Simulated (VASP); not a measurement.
# Li16S7Cl (a cell with a defect) in VASP: notebook

Runs on Li16S7Cl (a cell with a defect). Level: PBE. Tasks: single point.

Program: VASP 6.6.1. These are calculated values, not measurements. Logs are shortened: lines on timing, memory, paths and dates and some standing lists are left out, and cuts for length are marked.

## (1) Starting point

The cell holds a defect, 24 atoms: a = 8.019 Å, b = 8.019 Å, c = 8.019 Å, α = 60.00°, β = 60.00°, γ = 60.00°.

## (2) Single point, PBE

INCAR reads:

```
SYSTEM = Li16S7Cl
PREC = Accurate
ENCUT = 520
EDIFF = 1E-6
ISMEAR = -1
SIGMA = 0.01
LREAL = Auto
LASPH = .TRUE.
NELM = 60
ALGO = Fast
ISIF = 2
LWAVE = .FALSE.
LCHARG = .TRUE.
GGA = PE
LELF = .TRUE.
LVHAR = .TRUE.
NELECT = 96.0
NBANDS = 66
```

KPOINTS reads:

```
Automatic mesh
0
G
  3 3 3
  0 0 0
```

POSCAR reads:

```
Li16S7Cl
1.0
    0.0000000000      5.6703356858      5.6703356858
    5.6703356858      0.0000000000      5.6703356858
    5.6703356858      5.6703356858      0.0000000000
Li Cl S
16 1 7
Direct
    0.3775130434      0.3775130434      0.3775130434
    0.3775130434      0.3775130434      0.8674608698
    0.3775130434      0.8674608698      0.3775130434
    0.3979299118      0.8673566961      0.8673566961
    0.8674608698      0.3775130434      0.3775130434
    0.8673566961      0.3979299118      0.8673566961
    0.8673566961      0.8673566961      0.3979299118
    0.8673566961      0.8673566961      0.8673566961
    0.1326433039      0.1326433039      0.1326433039
    0.1326433039      0.1326433039      0.6020700882
    0.1326433039      0.6020700882      0.1326433039
    0.1325391302      0.6224869566      0.6224869566
    0.6020700882      0.1326433039      0.1326433039
    0.6224869566      0.1325391302      0.6224869566
    0.6224869566      0.6224869566      0.1325391302
    0.6224869566      0.6224869566      0.6224869566
    0.0000000000      0.0000000000      0.0000000000
    0.0000000000      0.0000000000      0.5000000000
    0.0000000000      0.5000000000      0.0000000000
    0.0000000000      0.5000000000      0.5000000000
    0.5000000000      0.0000000000      0.0000000000
    0.5000000000      0.0000000000      0.5000000000
    0.5000000000      0.5000000000      0.0000000000
    0.5000000000      0.5000000000      0.5000000000
```

Potentials or basis: VASP PAW PBE potentials, release 64 (Li_sv, Cl, S).

Launch:

```sh
> cat potpaw_PBE.64/Li_sv/POTCAR potpaw_PBE.64/Cl/POTCAR potpaw_PBE.64/S/POTCAR > POTCAR
> mpirun -np 1 vasp_std > vasp.out
```

OUTCAR:

```text
SYSTEM = Li16S7Cl
   PREC = Accurate
   ENCUT = 520
   EDIFF = 1E-6
   ISMEAR = -1
   LREAL = Auto
   LASPH = .TRUE.
   NELM = 60
   ISIF = 2
   GGA = PE
   NELECT = 96.0

 ion  position               nearest neighbor table
   1  0.378  0.378  0.378-  24 2.41  22 2.47  23 2.47  20 2.47
   2  0.378  0.378  0.867-  24 2.41  23 2.47  19 2.47  21 2.47
   3  0.378  0.867  0.378-  24 2.41  22 2.47  18 2.47  21 2.47
   4  0.398  0.867  0.867-  21 2.41  22 2.41  23 2.41  17 2.61
   5  0.867  0.378  0.378-  24 2.41  20 2.47  18 2.47  19 2.47
   6  0.867  0.398  0.867-  19 2.41  20 2.41  23 2.41  17 2.61
[... 8 lines left out ...]
  15  0.622  0.622  0.133-  24 2.41  23 2.47  19 2.47  21 2.47
  16  0.622  0.622  0.622-  24 2.41  22 2.47  23 2.47  20 2.47
  17  0.000  0.000  0.000-   8 2.61   9 2.61   7 2.61   4 2.61   6 2.61  10 2.61  11 2.61  13 2.61
[... 11 lines left out ...]
  23  0.500  0.500  0.000-   4 2.41   6 2.41  11 2.41  13 2.41   2 2.47  15 2.47   1 2.47  16 2.47

  24  0.500  0.500  0.500-   1 2.41  16 2.41   3 2.41   5 2.41  12 2.41  14 2.41  15 2.41   2 2.41

  LATTYP: Found a face centered cubic cell.
 ALAT       =    11.3406713716

  Lattice vectors:

 A1 = (   0.0000000000,   5.6703356858,   5.6703356858)
 A2 = (   5.6703356858,   0.0000000000,   5.6703356858)
 A3 = (   5.6703356858,   5.6703356858,   0.0000000000)

Analysis of symmetry for initial positions (statically):
=====================================================================
 Subroutine PRICEL returns:
 Original cell was already a primitive cell.

 Routine SETGRP: Setting up the symmetry group for a
 face centered cubic supercell.

 Subroutine GETGRP returns: Found 48 space group operations
 (whereof 48 operations were pure point group operations)
 out of a pool of 48 trial point group operations.

The static configuration has the point symmetry O_h .

Analysis of symmetry for dynamics (positions and initial velocities):
=====================================================================
 Subroutine PRICEL returns:
 Original cell was already a primitive cell.

 Routine SETGRP: Setting up the symmetry group for a
 face centered cubic supercell.

 Subroutine GETGRP returns: Found 48 space group operations
 (whereof 48 operations were pure point group operations)
 out of a pool of 48 trial point group operations.

The dynamic configuration has the point symmetry O_h .

 Subroutine INISYM returns: Found 48 space group operations
 (whereof 48 operations are pure point group operations),
 and found     1 'primitive' translations

----------------------------------------------------------------------------------------
[... 125 lines left out ...]
   TEBEG  =    0.0;   TEEND  =   0.0 temperature during run
   PSTRESS=    0.0 pullay stress
   NELECT =      96.0000    total number of electrons
   NUPDOWN=      -1.0000    fix difference up-down
   EMIN   =  10.00;   EMAX   =-10.00  energy-range for DOS
   EFERMI =   0.00;   METHOD = LEGACY
   ISMEAR =    -1;   SIGMA  =   0.01  broadening in eV -4-tet -1-fermi 0-gaus
   EFERMI_NEDOS =   21; number of points for ismear=-14 and -15
   IALGO  =     68    algorithm
   IMIX   =      4    mixing-type and parameters
     AMIX     =   0.40;   BMIX     =  1.00
     AMIX_MAG =   1.60;   BMIX_MAG =  1.00
  volume/ion in A,a.u.               =      15.19       102.53
  Fermi-wavevector in a.u.,A,eV,Ry     =   1.049252  1.982799 14.979059  1.100930
  Thomas-Fermi vector in A             =   2.184207
   LORBIT       =      0    0 simple, 1 ext, 2 COOP (PROOUT), +10 PAW based schemes
   GGA     = PE    functional components
   LHFCALC =     F    Hartree Fock is set to
   AEXX    =    0.0000 exact exchange contribution
   IVDW    =     0    specifies the selected vdW correction
   LEPSILON=     F    determine dielectric tensor
   LRPA    =     F    only Hartree local field effects (RPA)
 non-spin polarized calculation
 RMM-DIIS sequential band-by-band and
  energy-cutoff  :      520.00
  volume of cell :      364.63
 maximum number of plane-waves:      9841
   NGX = 29   NGY = 29   NGZ = 29

 number of electron      96.0000010 magnetization

 Free energy of the ion-electron system (eV)
  ---------------------------------------------------
  ext. energy  EPLUGINS =         0.00000000
  ---------------------------------------------------
  free energy    TOTEN  =       -97.25848876 eV

  energy without entropy =      -97.25848876  energy(sigma->0) =      -97.25848876

 E-fermi :   1.8954     XC(G=0):  -8.4666

 val. band max:        1.5256562266   @ k =   0.0000   0.0000   0.0000
 cond. band min:       4.6421299834   @ k =   0.0000   0.0000   0.0000
 fundamental gap:      3.1164737568
 Fermi energy:         1.8954005384

 k-point     1 :       0.0000    0.0000    0.0000
  band No.  band energies     occupation
      1     -42.7123      2.00000
      2     -42.7071      2.00000
      3     -42.7071      2.00000
      4     -42.7071      2.00000
      5     -42.7031      2.00000
      6     -42.7031      2.00000
[... 241 lines left out ...]
     59       8.6668      0.00000
     60       8.7274      0.00000
 [bands above 60 left out]

------------------------ aborting loop because EDIFF is reached ----------------------------------------

  FORCE on cell =-STRESS in cart. coord.  units (eV):
  Direction    XX          YY          ZZ          XY          YZ          ZX
  --------------------------------------------------------------------------------------
  -------------------------------------------------------------------------------------
  Total       -3.4698591     -3.4698591     -3.4698591      0.0000000      0.0000000     -0.0000000
  in kB      -15.2463583    -15.2463583    -15.2463583      0.0000000      0.0000000     -0.0000000
  external PRESSURE =     -15.2463583 kB  Pullay stress =       0.0000000 kB

 VOLUME and BASIS-vectors are now :
 -----------------------------------------------------------------------------
  energy-cutoff  :      520.00
  volume of cell :      364.63
      direct lattice vectors                 reciprocal lattice vectors
     0.000000000  5.670335686  5.670335686    -0.088178201  0.088178201  0.088178201
     5.670335686  0.000000000  5.670335686     0.088178201 -0.088178201  0.088178201
     5.670335686  5.670335686  0.000000000     0.088178201  0.088178201 -0.088178201

 POSITION                                       TOTAL-FORCE (eV/Angst)
 -----------------------------------------------------------------------------------
      4.28125      4.28125      4.28125        -0.022362     -0.022362     -0.022362
      7.05942      7.05942      4.28125         0.022362      0.022362     -0.022362
      7.05942      4.28125      7.05942         0.022362     -0.022362      0.022362
      9.83641      7.17460      7.17460        -0.001002      0.001002      0.001002
      4.28125      7.05942      7.05942        -0.022362      0.022362      0.022362
      7.17460      9.83641      7.17460         0.001002     -0.001002      0.001002
[... 16 lines left out ...]
      2.83517      2.83517      5.67034        -0.000000     -0.000000     -0.000000
      5.67034      5.67034      5.67034        -0.000000      0.000000     -0.000000
 -----------------------------------------------------------------------------------
    total drift:                                0.000000      0.000000      0.000000

  FREE ENERGIE OF THE ION-ELECTRON SYSTEM (eV)
  ---------------------------------------------------
  free  energy   TOTEN  =       -97.2584887636 eV

  energy  without entropy=      -97.2584887636  energy(sigma->0) =      -97.25848876
```

stdout:

```text
POSCAR found type information on POSCAR LiClS
 POSCAR found :  3 types and      24 ions
 scaLAPACK will be used
 LDA part: xc-table for (Slater+PW92), standard interpolation
 POSCAR, INCAR and KPOINTS ok, starting setup
 FFT: planning ... GRIDC
 FFT: planning ... GRID_SOFT
 FFT: planning ... GRID
 WAVECAR not read
 entering main loop
 the old and the new charge density differ
 old charge density:    97.00000 new   96.00000
    0.107E+01
WARNING in EDDRMM: call to ZHEGV failed, returncode =   8  4     45
```

It took 3.8 min on 1 thread of AMD EPYC 9R45 (Zen 5), shared host; peak memory 0.46 GiB.

What came out:

```yaml
Free_energy: -97.2585 eV
Largest_force: 0.039 eV/Å
Band_gap_on_the_k_mesh: 3.12 eV, direct
```

Forces on the atoms (eV/Å):
```
Li  -0.022 -0.022 -0.022
Li   0.022  0.022 -0.022
Li   0.022 -0.022  0.022
Li  -0.001  0.001  0.001
Li  -0.022  0.022  0.022
Li   0.001 -0.001  0.001
Li   0.001  0.001 -0.001
Li  -0.001 -0.001 -0.001
Li   0.001  0.001  0.001
Li  -0.001 -0.001  0.001
Li  -0.001  0.001 -0.001
Li   0.022 -0.022 -0.022
Li   0.001 -0.001 -0.001
Li  -0.022  0.022 -0.022
Li  -0.022 -0.022  0.022
Li   0.022  0.022  0.022
Cl   0.000  0.000  0.000
S    0.000  0.000  0.000
S    0.000  0.000  0.000
S    0.000  0.000  0.000
S    0.000  0.000  0.000
S    0.000  0.000  0.000
S    0.000  0.000  0.000
S    0.000  0.000  0.000
```

Caveat: the cell carries a net charge on a neutralising background, which shifts energy and pressure; the cell is charged against a uniform background, so pressure and absolute levels hang on convention; the cutoff is under 1.25 times the usual one of these potentials, so pressure, stress and relaxed cells hold a basis-set (Pulay) error.

## (3) Single point, PBE, collinear spin, typed start (Li vacancy, charge +0, ions relaxed)

INCAR reads:

```
SYSTEM = Li15S8
PREC = Accurate
ENCUT = 520
EDIFF = 1E-7
ISMEAR = -1
SIGMA = 0.01
LREAL = Auto
LASPH = .True.
NELM = 150
ALGO = Normal
ISIF = 2
LWAVE = .False.
LCHARG = .True.
ISPIN = 2
MAGMOM = 0 0 0 0 0 0 0 0 0 0 0 0 0 0 0 0 0 0 0.5 0 0.5 0.5 0.5
LORBIT = 11
GGA = PE
LELF = .True.
LVHAR = .True.
NBANDS = 68
```

KPOINTS reads:

```
Automatic mesh
0
Gamma
  3 3 3
  0 0 0
```

POSCAR reads:

```
Li15S8
1.0
    0.0000000000      5.6703356858      5.6703356858
    5.6703356858      0.0000000000      5.6703356858
    5.6703356858      5.6703356858      0.0000000000
Li S
15 8
Direct
    0.3759921338      0.3759921338      0.8740078662
    0.3759921338      0.8740078662      0.3759921338
    0.3759921338      0.8740078662      0.8740078662
    0.8740078662      0.3759921338      0.3759921338
    0.8740078662      0.3759921338      0.8740078662
    0.8740078662      0.8740078662      0.3759921338
    0.8750000000      0.8750000000      0.8750000000
    0.1250000000      0.1250000000      0.1250000000
    0.1346278429      0.1346278429      0.6153721571
    0.1346278429      0.6153721571      0.1346278429
    0.1346278429      0.6153721571      0.6153721571
    0.6153721571      0.1346278429      0.1346278429
    0.6153721571      0.1346278429      0.6153721571
    0.6153721571      0.6153721571      0.1346278429
    0.6250000000      0.6250000000      0.6250000000
    0.0002266522      0.0002266522      0.0002266522
    0.0002266522      0.0002266522      0.4993200435
    0.0002266522      0.4993200435      0.0002266522
   -0.0093426473      0.5031142158      0.5031142158
    0.4993200435      0.0002266522      0.0002266522
    0.5031142158     -0.0093426473      0.5031142158
    0.5031142158      0.5031142158     -0.0093426473
    0.5031142158      0.5031142158      0.5031142158
```

Potentials or basis: VASP PAW PBE potentials, release 64 (Li_sv, S).

Launch:

```sh
> cat potpaw_PBE.64/Li_sv/POTCAR potpaw_PBE.64/S/POTCAR > POTCAR
> mpirun -np 1 vasp_std > vasp.out
```

OUTCAR:

```text
SYSTEM = Li15S8
   PREC = Accurate
   ENCUT = 520
   EDIFF = 1E-7
   ISMEAR = -1
   LREAL = Auto
   LASPH = .True.
   NELM = 150
   ISIF = 2
   ISPIN = 2
   LORBIT = 11
   GGA = PE

 ion  position               nearest neighbor table
   1  0.376  0.376  0.874-  23 2.43  22 2.43  18 2.46  20 2.46
   2  0.376  0.874  0.376-  23 2.43  21 2.43  17 2.46  20 2.46
   3  0.376  0.874  0.874-  21 2.43  22 2.43  16 2.46  20 2.46
   4  0.874  0.376  0.376-  23 2.43  19 2.43  17 2.46  18 2.46
   5  0.874  0.376  0.874-  19 2.43  22 2.43  16 2.46  18 2.46
   6  0.874  0.874  0.376-  19 2.43  21 2.43  16 2.46  17 2.46
   7  0.875  0.875  0.875-  17 2.46  18 2.46  20 2.46  16 2.46
   8  0.125  0.125  0.125-  16 2.45  17 2.45  18 2.45  20 2.45
   9  0.135  0.135  0.615-  19 2.42  21 2.42  17 2.52  16 2.52
  10  0.135  0.615  0.135-  19 2.42  22 2.42  18 2.52  16 2.52
  11  0.135  0.615  0.615-  19 2.42  23 2.42  17 2.52  18 2.52
[... 781 lines left out ...]
      8.47019      8.47019      5.70565        -0.003066     -0.003066      0.003066
      5.70565      5.70565      5.70565         0.003066      0.003066      0.003066
 -----------------------------------------------------------------------------------
    total drift:                                0.000002      0.000002      0.000002

  FREE ENERGIE OF THE ION-ELECTRON SYSTEM (eV)
  ---------------------------------------------------
  free  energy   TOTEN  =       -90.6837925722 eV

  energy  without entropy=      -90.6804350130  energy(sigma->0) =      -90.68211379

 total charge

# of ion       s       p       d       tot
------------------------------------------
    1        2.023   0.060   0.000   2.083
    2        2.023   0.060   0.000   2.083
    3        2.023   0.060   0.000   2.083
    4        2.023   0.060   0.000   2.083
    5        2.023   0.060   0.000   2.083
    6        2.023   0.060   0.000   2.083
[... 15 lines left out ...]
   22        1.312   2.469   0.000   3.781
   23        1.312   2.469   0.000   3.781
--------------------------------------------------
tot         40.802  20.656   0.000  61.458

 magnetization (x)

# of ion       s       p       d       tot
------------------------------------------
    1       -0.000  -0.000   0.000  -0.000
    2       -0.000  -0.000   0.000  -0.000
    3       -0.000  -0.000   0.000  -0.000
    4       -0.000  -0.000   0.000  -0.000
    5       -0.000  -0.000   0.000  -0.000
    6       -0.000  -0.000   0.000  -0.000
[... 15 lines left out ...]
   22        0.002   0.087   0.000   0.089
   23        0.002   0.087   0.000   0.089
--------------------------------------------------
tot          0.010   0.461   0.000   0.471
```

OSZICAR:

```text
N       E                     dE             d eps       ncg     rms          rms(c)
DAV:   1     0.725182693419E+03    0.72518E+03   -0.37037E+04  1088   0.138E+03
DAV:   2     0.305341832227E+02   -0.69465E+03   -0.63576E+03  1208   0.356E+02
DAV:   3    -0.736592385268E+02   -0.10419E+03   -0.10319E+03  1552   0.111E+02
[... 11 lines left out ...]
DAV:  15    -0.906837883429E+02   -0.12614E-04   -0.84303E-06  1560   0.896E-03    0.758E-03
DAV:  16    -0.906837922119E+02   -0.38690E-05   -0.26413E-06  1424   0.477E-03    0.315E-03
DAV:  17    -0.906837920728E+02    0.13915E-06   -0.28200E-07  1320   0.180E-03    0.152E-03
DAV:  18    -0.906837923680E+02   -0.29526E-06   -0.11568E-07  1136   0.113E-03    0.593E-04
DAV:  19    -0.906837925641E+02   -0.19608E-06   -0.32968E-08  1056   0.639E-04    0.293E-04
DAV:  20    -0.906837925722E+02   -0.80709E-08   -0.76872E-09   880   0.316E-04
   1 F= -.90683793E+02 E0= -.90682114E+02  d E =-.335756E-02  mag=     0.7696
```

stdout:

```text
POSCAR found type information on POSCAR LiS
 POSCAR found :  2 types and      23 ions
 scaLAPACK will be used
 LDA part: xc-table for (Slater+PW92), standard interpolation
 POSCAR, INCAR and KPOINTS ok, starting setup
 FFT: planning ... GRIDC
 FFT: planning ... GRID_SOFT
 FFT: planning ... GRID
 WAVECAR not read
 entering main loop
```

Wall time 6.3 min (1 thread of Intel Xeon Platinum 8488C (Sapphire Rapids), shared host); peak memory 0.68 GiB.

Results:

* Free energy: -90.6838 eV
* Largest force: 0.029 eV/Å
* Band gap on the k mesh: none (metal or under the smearing width)
* Net moment: 0.77 μB per cell
* Site moments: Li -0.00, +0.00; S +0.03, +0.09 μB
* Valence electrons inside the program's atomic spheres: Li 2.08, 2.10; S 3.78

Forces on the atoms (eV/Å):
```
Li   0.000  0.000  0.000
Li   0.000  0.000  0.000
Li   0.000  0.000  0.000
Li   0.000  0.000  0.000
Li   0.000  0.000  0.000
Li   0.000  0.000  0.000
Li   0.000  0.000  0.000
Li   0.000  0.000  0.000
Li   0.000  0.000  0.006
Li   0.000  0.006  0.000
Li  -0.006  0.000  0.000
Li   0.006  0.000  0.000
Li   0.000 -0.006  0.000
Li   0.000  0.000 -0.006
Li   0.000  0.000  0.000
S   -0.017 -0.017 -0.017
S    0.017  0.017 -0.017
S    0.017 -0.017  0.017
S    0.003 -0.003 -0.003
S   -0.017  0.017  0.017
S   -0.003  0.003 -0.003
S   -0.003 -0.003  0.003
S    0.003  0.003  0.003
```

Levels at points of the mesh, in eV from the Fermi level:
Spin up:
```csv
k point,band 45,band 46,band 47,band 48,band 49,band 50
"(0.00, 0.00, 0.00)",0.08,0.08,0.08,3.66,3.66,3.66
```
Spin down:
```
           k point  band 42  band 43  band 44  band 45  band 46  band 47  band 48  band 49  band 50  band 51
(0.00, 0.00, 0.00)    -0.24    -0.24    -0.24     0.18     0.18     0.18     3.67     3.67     3.67     4.54
```

Caveat: the cutoff is under 1.25 times the usual one of these potentials, so pressure, stress and relaxed cells hold a basis-set (Pulay) error.
